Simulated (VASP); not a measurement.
# ZrAuC2 (R-3m) in VASP: single point with PBE

Aim: the single point of ZrAuC2 with PBE.

Program: VASP 6.6.1. These are calculated values, not measurements. Logs are shortened: lines on timing, memory, paths and dates and some standing lists are left out, and cuts for length are marked.

**1. The cell of the first run**

Symmetry: R-3m, No. 166, trigonal system. The conventional cell has a = 3.215 Å, b = 3.215 Å, c = 16.061 Å, α = 90.00°, β = 90.00°, γ = 120.00°. Within 3.3 Å of Zr (site symmetry -3m) lie 6 C at 2.47 Å and 6 Zr at 3.21 Å and 6 Au at 3.26 Å. Within 2.8 Å of Au (site symmetry -3m) lie 6 C at 2.13 Å. Within 2.9 Å of C (site symmetry 3m) lie 3 Au at 2.13 Å and 3 Zr at 2.47 Å and 3 C at 2.80 Å.

**2. Single point, PBE (Ta replaced by Au, lengths x 0.959, strained)**

Input file INCAR:

```
PREC = Accurate
ENCUT = 520
EDIFF = 1E-6
ISMEAR = 0
SIGMA = 0.1
LREAL = F
LASPH = T
NELM = 100
ALGO = Normal
ISIF = 2
LWAVE = F
LCHARG = T
GGA = PE
LELF = T
LVHAR = T
NBANDS = 24
```

Input file KPOINTS:

```
regular mesh
0
Gamma
  15 15 15
```

Input file POSCAR:

```
ZrAuC2
1.0
    1.6074363165      0.9280537900      5.3537802189
   -1.6074363165      0.9280537900      5.3537802189
    0.0000000000     -1.8561075800      5.3537802189
Zr Au C
1 1 2
Direct
    0.0000000000      0.0000000000      0.0000000000
    0.5000000000      0.5000000000      0.5000000000
    0.7680485956      0.7680485956      0.7680485956
    0.2319514044      0.2319514044      0.2319514044
```

Potentials or basis: VASP PAW PBE potentials, release 64 (Zr_sv, Au, C).

Run with:

```bash
$ cat potpaw_PBE.64/Zr_sv/POTCAR potpaw_PBE.64/Au/POTCAR potpaw_PBE.64/C/POTCAR > POTCAR
$ mpirun -np 1 vasp_std > vasp.out
```

OUTCAR:

```text
PREC = Accurate
   ENCUT = 520
   EDIFF = 1E-6
   ISMEAR = 0
   LREAL = F
   LASPH = T
   NELM = 100
   ISIF = 2
   GGA = PE

 ion  position               nearest neighbor table
   1  0.000  0.000  0.000-   3 2.47   4 2.47   3 2.47   3 2.47   4 2.47   4 2.47   2 3.26   2 3.26
                             2 3.26   2 3.26   2 3.26   2 3.26
   2  0.500  0.500  0.500-   4 2.13   3 2.13   4 2.13   4 2.13   3 2.13   3 2.13   1 3.26   1 3.26
                             1 3.26   1 3.26   1 3.26   1 3.26
   3  0.768  0.768  0.768-   2 2.13   2 2.13   2 2.13   1 2.47   1 2.47   1 2.47
   4  0.232  0.232  0.232-   2 2.13   2 2.13   2 2.13   1 2.47   1 2.47   1 2.47

  LATTYP: Found a trigonal (rhomboedric) cell.
 ALAT       =     5.6664007960
 COS(alpha) =     0.8390529696

  Lattice vectors:

 A1 = (   1.6074363165,   0.9280537900,   5.3537802189)
 A2 = (  -1.6074363165,   0.9280537900,   5.3537802189)
 A3 = (   0.0000000000,  -1.8561075800,   5.3537802189)

Analysis of symmetry for initial positions (statically):
=====================================================================
 Subroutine PRICEL returns:
 Original cell was already a primitive cell.

 Routine SETGRP: Setting up the symmetry group for a
 trigonal (rhombohedral) supercell.

 Subroutine GETGRP returns: Found 12 space group operations
 (whereof 12 operations were pure point group operations)
 out of a pool of 12 trial point group operations.

The static configuration has the point symmetry D_3d.

Analysis of symmetry for dynamics (positions and initial velocities):
=====================================================================
 Subroutine PRICEL returns:
 Original cell was already a primitive cell.

 Routine SETGRP: Setting up the symmetry group for a
 trigonal (rhombohedral) supercell.

 Subroutine GETGRP returns: Found 12 space group operations
 (whereof 12 operations were pure point group operations)
 out of a pool of 12 trial point group operations.

The dynamic configuration has the point symmetry D_3d.

 Subroutine INISYM returns: Found 12 space group operations
 (whereof 12 operations are pure point group operations),
 and found     1 'primitive' translations

----------------------------------------------------------------------------------------

                                     Primitive cell

  volume of cell :      47.9202

[... 85 lines left out ...]
   ICHARG =      2    charge: 1-file 2-atom 10-const
   ISPIN  =      1    spin polarized calculation?
   LNONCOLLINEAR =      F non collinear calculations
   LSORBIT =      F    spin-orbit coupling
   LASPH  =      T    aspherical Exc in radial PAW
   ENCUT  =  520.0 eV  38.22 Ry    6.18 a.u.  10.54 10.54 10.54*2*pi/ulx,y,z
   NELM   =    100;   NELMIN=  2; NELMDL= -5     # of ELM steps
   EDIFF  = 0.1E-05   stopping-criterion for ELM
   LREAL  =      F    real-space projection
   EDIFFG = 0.1E-04   stopping-criterion for IOM
   NSW    =      0    number of steps for IOM
   IBRION =     -1    ionic relax: 0-MD 1-quasi-New 2-CG
   NFREE  =      0    steps in history (QN), initial steepest desc. (CG)
   ISIF   =      2    stress and relaxation
   ISYM   =      2    0-nonsym 1-usesym 2-fastsym
   POTIM  = 0.5000    time-step for ionic-motion
   TEBEG  =    0.0;   TEEND  =   0.0 temperature during run
   PSTRESS=    0.0 pullay stress
   NELECT =      31.0000    total number of electrons
   NUPDOWN=      -1.0000    fix difference up-down
   EMIN   =  10.00;   EMAX   =-10.00  energy-range for DOS
   EFERMI =   0.00;   METHOD = LEGACY
   ISMEAR =     0;   SIGMA  =   0.10  broadening in eV -4-tet -1-fermi 0-gaus
   EFERMI_NEDOS =   21; number of points for ismear=-14 and -15
   IALGO  =     38    algorithm
   IMIX   =      4    mixing-type and parameters
     AMIX     =   0.40;   BMIX     =  1.00
     AMIX_MAG =   1.60;   BMIX_MAG =  1.00
  volume/ion in A,a.u.               =      11.98        80.85
  Fermi-wavevector in a.u.,A,eV,Ry     =   1.415867  2.675601 27.275323  2.004680
  Thomas-Fermi vector in A             =   2.537261
   LORBIT       =      0    0 simple, 1 ext, 2 COOP (PROOUT), +10 PAW based schemes
   GGA     = PE    functional components
   LHFCALC =     F    Hartree Fock is set to
   AEXX    =    0.0000 exact exchange contribution
   IVDW    =     0    specifies the selected vdW correction
   LEPSILON=     F    determine dielectric tensor
   LRPA    =     F    only Hartree local field effects (RPA)
 non-spin polarized calculation
 Gauss-broadening in eV      SIGMA  =   0.10
  energy-cutoff  :      520.00
  volume of cell :       47.92
 maximum number of plane-waves:      1308
   NGX = 21   NGY = 21   NGZ = 21

 number of electron      31.0000000 magnetization

 Free energy of the ion-electron system (eV)
  ---------------------------------------------------
  ext. energy  EPLUGINS =         0.00000000
  ---------------------------------------------------
  free energy    TOTEN  =       -26.16720040 eV

  energy without entropy =      -26.15630225  energy(sigma->0) =      -26.16175132

 E-fermi :  11.3576     XC(G=0): -12.6144

 val. band max:       11.3553421715   @ k =  -0.4667   0.4667   0.2000
 cond. band min:      11.3586218148   @ k =   0.0667   0.0667  -0.0000
 fundamental gap:      0.0032796433
 Fermi energy:        11.3575961499

 k-point     1 :       0.0000    0.0000    0.0000
  band No.  band energies     occupation
      1     -38.2202      2.00000
      2     -16.4246      2.00000
      3     -15.8754      2.00000
      4     -15.8754      2.00000
      5      -3.9508      2.00000
      6       0.7617      2.00000
[... 637 lines left out ...]
     23      18.1343      0.00000
     24      18.9136      0.00000

 [... further k-points ...]
[... 5 lines left out ...]
  --------------------------------------------------------------------------------------
  -------------------------------------------------------------------------------------
  Total        5.7269492      5.7269492     -1.1861834      0.0000000     -0.0000000      0.0000000
  in kB      191.4763761    191.4763761    -39.6591780      0.0000000     -0.0000000      0.0000000
  external PRESSURE =     114.4311914 kB  Pullay stress =       0.0000000 kB

 VOLUME and BASIS-vectors are now :
 -----------------------------------------------------------------------------
  energy-cutoff  :      520.00
  volume of cell :       47.92
      direct lattice vectors                 reciprocal lattice vectors
     1.607436317  0.928053790  5.353780219     0.311054314  0.179587292  0.062261303
    -1.607436317  0.928053790  5.353780219    -0.311054314  0.179587292  0.062261303
     0.000000000 -1.856107580  5.353780219     0.000000000 -0.359174583  0.062261303

 POSITION                                       TOTAL-FORCE (eV/Angst)
 -----------------------------------------------------------------------------------
      0.00000      0.00000      0.00000        -0.000000     -0.000000      0.000000
      0.00000      0.00000      8.03067         0.000000     -0.000000      0.000000
      0.00000      0.00000     12.33589        -0.000000     -0.000000     -2.677025
      0.00000      0.00000      3.72545        -0.000000      0.000000      2.677025
 -----------------------------------------------------------------------------------
    total drift:                               -0.000000     -0.000000      0.000000

  FREE ENERGIE OF THE ION-ELECTRON SYSTEM (eV)
  ---------------------------------------------------
  free  energy   TOTEN  =       -26.1672003951 eV

  energy  without entropy=      -26.1563022526  energy(sigma->0) =      -26.16175132
```

OSZICAR:

```text
N       E                     dE             d eps       ncg     rms          rms(c)
DAV:   1     0.205475953649E+03    0.20548E+03   -0.16191E+04 16512   0.127E+03
DAV:   2    -0.228196419617E+02   -0.22830E+03   -0.21511E+03 19952   0.323E+02
DAV:   3    -0.329556078080E+02   -0.10136E+02   -0.99671E+01 24872   0.617E+01
DAV:   4    -0.331891646590E+02   -0.23356E+00   -0.23322E+00 21152   0.797E+00
DAV:   5    -0.331921977318E+02   -0.30331E-02   -0.30325E-02 22752   0.840E-01    0.294E+01
DAV:   6    -0.268929991832E+02    0.62992E+01   -0.28399E+01 18992   0.470E+01    0.214E+01
DAV:   7    -0.262384170984E+02    0.65458E+00   -0.43879E+00 17360   0.172E+01    0.814E+00
DAV:   8    -0.261924487805E+02    0.45968E-01   -0.44657E-01 19656   0.361E+00    0.339E+00
DAV:   9    -0.261700188389E+02    0.22430E-01   -0.52047E-02 20760   0.163E+00    0.781E-01
DAV:  10    -0.261673662190E+02    0.26526E-02   -0.97598E-03 19400   0.887E-01    0.590E-01
DAV:  11    -0.261672470546E+02    0.11916E-03   -0.22978E-03 19392   0.367E-01    0.853E-02
DAV:  12    -0.261671972721E+02    0.49782E-04   -0.26060E-04 20688   0.122E-01    0.411E-02
DAV:  13    -0.261672003426E+02   -0.30705E-05   -0.13959E-05 19296   0.290E-02    0.632E-03
DAV:  14    -0.261672003951E+02   -0.52516E-07   -0.96573E-07 14240   0.665E-03
   1 F= -.26167200E+02 E0= -.26161751E+02  d E =-.108981E-01
```

Run time: 8.1 min. Hardware: 1 thread of Intel Xeon 6975P-C (Granite Rapids), shared host; peak memory 0.57 GiB.

Results:

| Quantity | Value |
| --- | --- |
| Free energy | -26.1672 eV |
| Pressure | 11.4 GPa |
| Largest force | 2.677 eV/Å |
| Band gap on the k mesh | zero (an odd number of electrons rules out a gap without spin polarisation) |

Forces on the atoms (eV/Å):
```
Zr   0.000  0.000  0.000
Au   0.000  0.000  0.000
C    0.000  0.000 -2.677
C    0.000  0.000  2.677
```

Stress tensor (GPa, compression positive):
```
19.15  0.00  0.00
 0.00 19.15  0.00
 0.00  0.00 -3.97
```

Caveat: the cell differs from its parent crystal (Ta replaced by Au, lengths x 0.959, strained); the stress differs along the axes, from -4 to 19 GPa; spin-orbit coupling is left out, which moves the levels of the heavy elements; an odd number of electrons without spin polarisation forces a metal; a magnetic or distorted state may lie lower.
